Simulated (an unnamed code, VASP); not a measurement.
# Cross-check of Sn between VASP and the unnamed code, part 2 of 2

Wanted: the spread between two codes on one cell, functional and k mesh. The cell is taken from a series of runs on this material, whose earlier steps may have relaxed, scaled, displaced or heated it; both programs get it as it stands.

VASP 6.6.1 and the unnamed code.

So far: Starting point; VASP: zone-centre phonons, LDA.

This is not the structure that Sn takes at ambient pressure and room temperature (diamond type or space group No. 141); it is a model or a phase of other conditions.

**2. VASP: zone-centre phonons, LDA (continued)**

Level of this step: LDA; plane waves and PAW (Sn_d) (VASP).

Numbers of over 12 decimals in the logs are rounded to 6 here.

OUTCAR, selected parts (step 2):

```text
ion  position               nearest neighbor table
   1  0.497  0.497  0.497-   2 2.82   2 2.87   2 2.87   2 2.87
   2  0.753  0.753  0.753-   1 2.82   1 2.87   1 2.87   1 2.87

  LATTYP: Found a trigonal (rhomboedric) cell.
 ALAT       =     4.5729338257
 COS(alpha) =     0.4583602403

 Subroutine GETGRP returns: Found 12 space group operations
 (whereof  6 operations were pure point group operations)

The static configuration has the point symmetry C_3v.
 The point group associated with its full space group is D_3d.

   k-points           NKPTS =   1728   k-points in BZ     NKDIM =   1728   number of bands    NBANDS=     20

   dimension x,y,z NGX =    36 NGY =   36 NGZ =   36
   dimension x,y,z NGXF=    72 NGYF=   72 NGZF=   72

   ENCUT  =  500.0 eV  36.75 Ry    6.06 a.u.   8.34  8.34  8.34*2*pi/ulx,y,z

   NELECT =      28.0000    total number of electrons

 k-points in reciprocal lattice and weights: Points of the shifted mesh
   0.04166667  0.04166667  0.04166667       0.001
   0.04166667  0.04166667  0.12500000       0.001
   0.04166667  0.04166667  0.20833333       0.001
   0.04166667  0.04166667  0.29166667       0.001
   0.04166667  0.04166667  0.37500000       0.001
   0.04166667  0.04166667  0.45833333       0.001
   0.04166667  0.04166667  0.54166667       0.001
   0.04166667  0.04166667  0.62500000       0.001
   0.04166667  0.04166667  0.70833333       0.001
[...]
0.95833333  0.95833333  0.87500000       0.001
   0.95833333  0.95833333  0.95833333       0.001

 average (electrostatic) potential at core
       1-101.8485       2-101.8485

  Total       -0.9917709     -0.9917709     -0.9917709      0.4981397      0.4981397      0.4981397
  in kB      -22.1588530    -22.1588530    -22.1588530     11.1297922     11.1297922     11.1297922
  external PRESSURE =     -22.1588530 kB  Pullay stress =       0.0000000 kB

  energy-cutoff  :      500.00
  volume of cell :       71.71
      direct lattice vectors                 reciprocal lattice vectors
    -0.133326689  3.232177886  3.232177886    -0.145437442  0.151694823  0.151694823
     3.232177886 -0.133326689  3.232177886     0.151694823 -0.145437442  0.151694823
     3.232177886  3.232177886 -0.133326689     0.151694823  0.151694823 -0.145437442

 POSITION                                       TOTAL-FORCE (eV/Angst)
 -----------------------------------------------------------------------------------
      3.14372      3.14372      3.14372         0.000482      0.000482      0.000482
      4.77006      4.77006      4.77006        -0.000482     -0.000482     -0.000482
 -----------------------------------------------------------------------------------
    total drift:                               -0.000000     -0.000000     -0.000000

 Eigenvectors and eigenvalues of the dynamical matrix
 ----------------------------------------------------

   1 f  =    5.483386 THz    34.453129 2PiTHz  182.906061 cm-1    22.677451 meV
             X         Y         Z           dx          dy          dz
      3.143723  3.143723  3.143723    -0.408248   -0.408248   -0.408248
      4.770064  4.770064  4.770064     0.408248    0.408248    0.408248

   2 f  =    5.243693 THz    32.947096 2PiTHz  174.910776 cm-1    21.686163 meV
             X         Y         Z           dx          dy          dz
      3.143723  3.143723  3.143723    -0.345934   -0.227342    0.573276
      4.770064  4.770064  4.770064     0.345934    0.227342   -0.573276

   3 f  =    5.243693 THz    32.947096 2PiTHz  174.910776 cm-1    21.686163 meV
             X         Y         Z           dx          dy          dz
      3.143723  3.143723  3.143723     0.462237   -0.530706    0.068469
      4.770064  4.770064  4.770064    -0.462237    0.530706   -0.068469

   4 f  =    0.000000 THz     0.000001 2PiTHz    0.000003 cm-1     0.000000 meV
             X         Y         Z           dx          dy          dz
      3.143723  3.143723  3.143723     0.101384    0.699481   -0.021153
      4.770064  4.770064  4.770064     0.101384    0.699481   -0.021153

   5 f/i=    0.000000 THz     0.000000 2PiTHz    0.000002 cm-1     0.000000 meV
             X         Y         Z           dx          dy          dz
      3.143723  3.143723  3.143723     0.699784   -0.101187    0.007959
      4.770064  4.770064  4.770064     0.699784   -0.101187    0.007959

   6 f/i=    0.000000 THz     0.000000 2PiTHz    0.000002 cm-1     0.000000 meV
             X         Y         Z           dx          dy          dz
      3.143723  3.143723  3.143723    -0.004846    0.022075    0.706745
      4.770064  4.770064  4.770064    -0.004846    0.022075    0.706745

 ELASTIC MODULI CONTR FROM IONIC RELAXATION (kBar)
 Direction    XX          YY          ZZ          XY          YZ          ZX
 --------------------------------------------------------------------------------
 XX          -3.2890     -2.6143     -2.6143    -12.6173    -20.5117     -9.9539
 YY          -2.6143     -3.2890     -2.6143     -9.9539    -12.6173    -20.5117
 ZZ          -2.6143     -2.6143     -3.2890    -20.5117     -9.9539    -12.6173
 XY         -12.6173     -9.9539    -20.5117   -162.0125    -27.9523    -27.9523
 YZ         -20.5117    -12.6173     -9.9539    -27.9523   -162.0125    -27.9523
 ZX          -9.9539    -20.5117    -12.6173    -27.9523    -27.9523   -162.0125
 --------------------------------------------------------------------------------
```

**3. The unnamed code: zone-centre phonons, LDA**

The unnamed code runs on its PAW soft_1 files.

The same cell, functional (in two slightly different forms), mesh and smearing now go to the unnamed code, which takes its cutoff from its data sets.

The input, input.yaml:

```yaml
crystal:
  lattice:
    - [-0.1333266888, 3.2321778856, 3.2321778856]
    - [3.2321778856, -0.1333266888, 3.2321778856]
    - [3.2321778856, 3.2321778856, -0.1333266888]
  atoms:
    - { symbol: Sn, position: [0.496557918, 0.496557918, 0.496557918] }
    - { symbol: Sn, position: [0.753442082, 0.753442082, 0.753442082] }
kpoints:
  mp_grid: { grid: [12, 12, 12], shift: [0.5, 0.5, 0.5] }
hamiltonian:
  xc: lda
  pseudopotentials: { kind: paw, paw: { folder: soft_1 }, xc_functional: pbe }
scf:
  occupations: { method: gaussian, width: 0.015 }
output:
  eigenvalues: true
phonons:
  method: dfpt
```

Started as:

```sh
$ dft run input.yaml --threads 4 --pin off --max-ram 10240MiB --backend cpu --events-out ev --progress --plain --runs-dir out
```

What it wrote:

```text
Engine: dft, aarch64-unknown-linux-gnu
Pseudopotentials: kind: paw
Pseudopotential: Sn, paw, valence charge 14, recommended cutoff 420 eV (normal), soft_1/Sn.paw
Functional definition: SPW92
  exchange = slater_x
  correlation = pw_c
Crystal: 2 atoms, lattice volume = 71.709 Å³
Basis set: ecut = 420 eV, 1387 PW (Γ), exchange–correlation on 64×64×64 points (8 copies of the dense FFT grid, shifted against one another)
Bands: 18, of which v1, the nominal top of the filled ones, is band 14 counted from 1 (13 counted from 0)
Symmetry: 12 space group operations
k-points: 468 of 1728 (irreducible under 2 space group operations, time reversal used)
Non-local potential: Sn, projectors of the file, l = 0: 2, l = 1: 2, l = 2: 2, l = 3: 1
PAW form: soft (Blöchl's): semilocal exchange-correlation on the pseudo side does not see the compensation charge
PAW frozen core: Sn, regenerated for the run's functional, and the local potential with it (the file was generated under x = pbe(κ = 0.804, μ = 0.219515), c = pbe(β = 0.066725))
PAW one-centre angular grid: Sn, 590 points (default); XC on 64 Gauss nodes
Initial density: superposition of atomic densities (chi_scale 0.1, normalization cell)
Initial wavefunctions: pseudopotential atomic-orbital guess
Functional: x = slater, c = lda
SCF iter   1: F=—  HF=-11759.211999 eV  |F-HF|=—  |Δ(HF+E_count)|=         —  Δρ=2.08e-2  dr2=3.60e-1  ethr=3.10e-3  ⟨swp⟩=6.0  Hψ=45449  notcnv=0
preconditioner: auto → none  [insulator: Δε(μ)=0.120 eV  Ē_g=19.744 eV  σ=0.015 eV  W_gap=1.00  n_scr=14 (ndim 8)  ℏωp=23.2 eV  f_vac=0.013  D(μ)=0.00/eV (n_scr^D=0)  ε∞_Penn≈2.4]
SCF iter   2: F=—  HF=-11759.104922 eV  |F-HF|=—  |Δ(HF+E_count)|=   1.07e-1  Δρ=8.71e-3  dr2=5.78e-2  ethr=1.28e-3  ⟨swp⟩=2.1  Hψ=14651  notcnv=0
SCF iter   3: F=—  HF=-11759.091484 eV  |F-HF|=—  |Δ(HF+E_count)|=   1.34e-2  Δρ=1.11e-3  dr2=6.77e-4  ethr=2.06e-4  ⟨swp⟩=2.0  Hψ=12154  notcnv=0
SCF iter   4: F=—  HF=-11759.091504 eV  |F-HF|=—  |Δ(HF+E_count)|=   2.03e-5  Δρ=4.61e-4  dr2=6.18e-5  ethr=2.42e-6  ⟨swp⟩=2.0  Hψ=16841  notcnv=0
SCF iter   5: F=—  HF=-11759.091499 eV  |F-HF|=—  |Δ(HF+E_count)|=   4.87e-6  Δρ=8.27e-5  dr2=2.85e-6  ethr=2.21e-7  ⟨swp⟩=2.0  Hψ=14520  notcnv=0
SCF iter   6: F=—  HF=-11759.091499 eV  |F-HF|=—  |Δ(HF+E_count)|=   2.29e-8  Δρ=1.28e-5  dr2=1.27e-7  ethr=1.02e-8  ⟨swp⟩=3.0  Hψ=14980  notcnv=0
SCF iter   7: F=—  HF=-11759.091499 eV  |F-HF|=—  |Δ(HF+E_count)|=   5.76e-8  Δρ=3.74e-6  dr2=5.53e-9  ethr=4.55e-10  ⟨swp⟩=2.0  Hψ=14745  notcnv=0
SCF iter   8: F=—  HF=-11759.091499 eV  |F-HF|=—  |Δ(HF+E_count)|=   2.33e-9  Δρ=7.51e-7  dr2=2.02e-10  ethr=1.98e-11  ⟨swp⟩=2.0  Hψ=14979  notcnv=0
SCF iter   9: F=—  HF=-11759.091499 eV  |F-HF|=—  |Δ(HF+E_count)|=  6.55e-11  Δρ=2.21e-7  dr2=2.09e-11  ethr=1.00e-12  ⟨swp⟩=6.7  Hψ=39000  notcnv=0
SCF iter  10: F=-11759.091499 eV  HF=-11759.091499 eV  |F-HF|=1.82e-12  |Δ(HF+E_count)|=  7.28e-12  Δρ=7.34e-9  dr2=3.38e-14  ethr=1.00e-12  ⟨swp⟩=6.0  Hψ=37957  notcnv=0
SCF 1 converged in 10 iterations: F = -11759.091499 eV  dr2 = 3.38e-14
  greatest PAW one-centre occupation: 0.992 electrons in one spin orbital (limit 2), on the Sn atom at site 1 (counted from 0), in its partial waves of l = 2
DFPT response loops at Γ: preconditioner auto → Kerker (q_TF=auto, 2.333 Å⁻¹) (partly filled bands, converged f_vac=0.094); β = 1.00, the filter's whole step (`scf.mixing.beta` (0.50) is not read by the response loops under this deck's `scf.mixing.preconditioner`; to damp them name `kerker` or `kerker_dos`, under which they read `scf.mixing.beta`, and type it under 1.00, their step now; both keys bind the ground state too); Broyden in place of MSR1
SCF converged after 10 iterations
Free energy (F): -11759.091499 eV
Harris-Foulkes:  -11759.091499 eV  (|F-HF|=1.82e-12)
Internal energy: -11759.091483 eV  (E = F + TS)
E sigma→0 (E₀):  -11759.091491 eV
Entropy (-TS):   -0.000016 eV (-0.008 meV/atom)
Fermi energy:    6.902358 eV
--- Per-component energies (eV) ---
  E_band       = -268.891973
  E_kinetic    = 337.765546
  E_local      = -2687.480848  (includes V_loc(G=0)·N_el)
  E_nonlocal   = 298.739497
  E_hartree    = 1297.586155
  E_xc         = -249.352251
  E_vxc        = -161.445354  (∫ρ·V_xc dr)
  E_paw        = -8451.062435  (= ΣΔE_a)
  E_vpaw       = -651.643669  (= ΣTr[D̂ρ^β])
  E_aug_tail   = 0.000554  (compensation charges beyond the density's cutoff)
  E_ewald      = -2306.137483
  E_core_change = 0.849782  (= ΣΔE_core)
  E_smearing   = -0.000016  (= −TS)
  E_closure    = -0.000000  (closes the sum)
  Σ components = -11759.091499   (vs F -11759.091499, Δ=0.00e0)
--- Band table (eV; the first three rows and the last of 468) ---
  k-point 0: bands = [... 10 lower, -3.3802, 5.5512, 6.8655, 6.8655, 7.3179, 9.0330, 9.0330, 9.4653]
  k-point 1: bands = [... 10 lower, -3.2951, 4.8111, 6.7920, 6.8218, 7.3707, 9.1166, 9.2572, 9.8575]
  k-point 2: bands = [... 10 lower, -3.0905, 3.6939, 6.5433, 6.6002, 7.3888, 9.4471, 9.6130, 10.6166]
  k-point 467: bands = [... 10 lower, -1.9321, 0.7566, 5.8539, 5.8592, 7.1442, 10.2205, 10.2524, 12.7146]
--- Phonons (Γ-DFPT): 1 representative perturbation + reference, on 468 of 1728 k-points (Σ response iterations 3) ---
  k mesh reduced under 2 symmetry operations, with k and −k counted as one. Each operation leaves every solved perturbation unchanged. A smaller set is not used because it would not reduce the number of displacements times k-points to solve
  ASR residual: 2.396e-6 → 0.000e0 eV/Å²; symmetrization residual: 3.169e-12 eV/Å²
  ASR residual per site (eV/Å²): 2.40e-6 2.40e-6
  Γ frequencies (cm⁻¹): 0.00 0.00 0.00 173.67 173.67 179.05
  non-analytic LO–TO correction: not included (Born effective charges unavailable; polar crystals: no LO–TO splitting at Γ)
```

Run time: 24 s. Hardware: 4 threads of Arm Neoverse V2, shared host; peak memory 1.7 GiB.

In the SCF lines HF is the Harris–Foulkes energy and dr2 the Hartree energy of the density residual, in eV; the loop may stop once dr2 is under the threshold and the program's other checks hold. Hψ counts applications of the Hamiltonian.

**4. Comparison**

Known differences besides the potentials themselves: the cutoff is 420 eV in the unnamed code and 500 eV in VASP; VASP's log shows a relativistic correction to its local exchange, the unnamed code's none. Total energies have different zeros and are not compared.

Both answers:

```csv
quantity,unnamed code,VASP,difference
optical mode 1 to 2 (cm⁻¹),173.7,174.9,-0.71 %
optical mode 3 (cm⁻¹),179.1,182.9,-2.11 %
```

Modes are paired by rising frequency, not by their patterns, so a pair may set unlike modes beside each other; they are those without the splitting of longitudinal modes.

**5. What came out**

```yaml
r_m_s_difference_of_the_optical_zone_centre_modes_each_program_s_sorted_by_frequency_zone_centre_phonons_lda: 2.4 cm⁻¹
difference_in_optical_mode_3_zone_centre_phonons_lda: -2.1 %
```

**Reading.** The r.m.s. difference of the optical zone-centre modes, each program's sorted by frequency is 2.4 cm⁻¹ (zone-centre phonons, LDA). Among the rows given in per cent, the largest difference of the zone-centre phonons, LDA pair is in optical mode 3, -2.1 %. How closely two codes agree says nothing of how well the functional describes the real material.

[Lines on the potential files, build, host, timing and source positions are cut from VASP's logs without a mark.]

[Logs are printed without paths, hosts, clocks, repeated set-up lines and the standing remarks that a program may print on its own settings, such as how far it seeks lower states.]

[Hosts, paths, dates, database ids (printed as entryN), source tags and the programs' standing remarks are cut or masked in the printed files.]

[VASP runs that did not converge can be left out without a line of their own.]
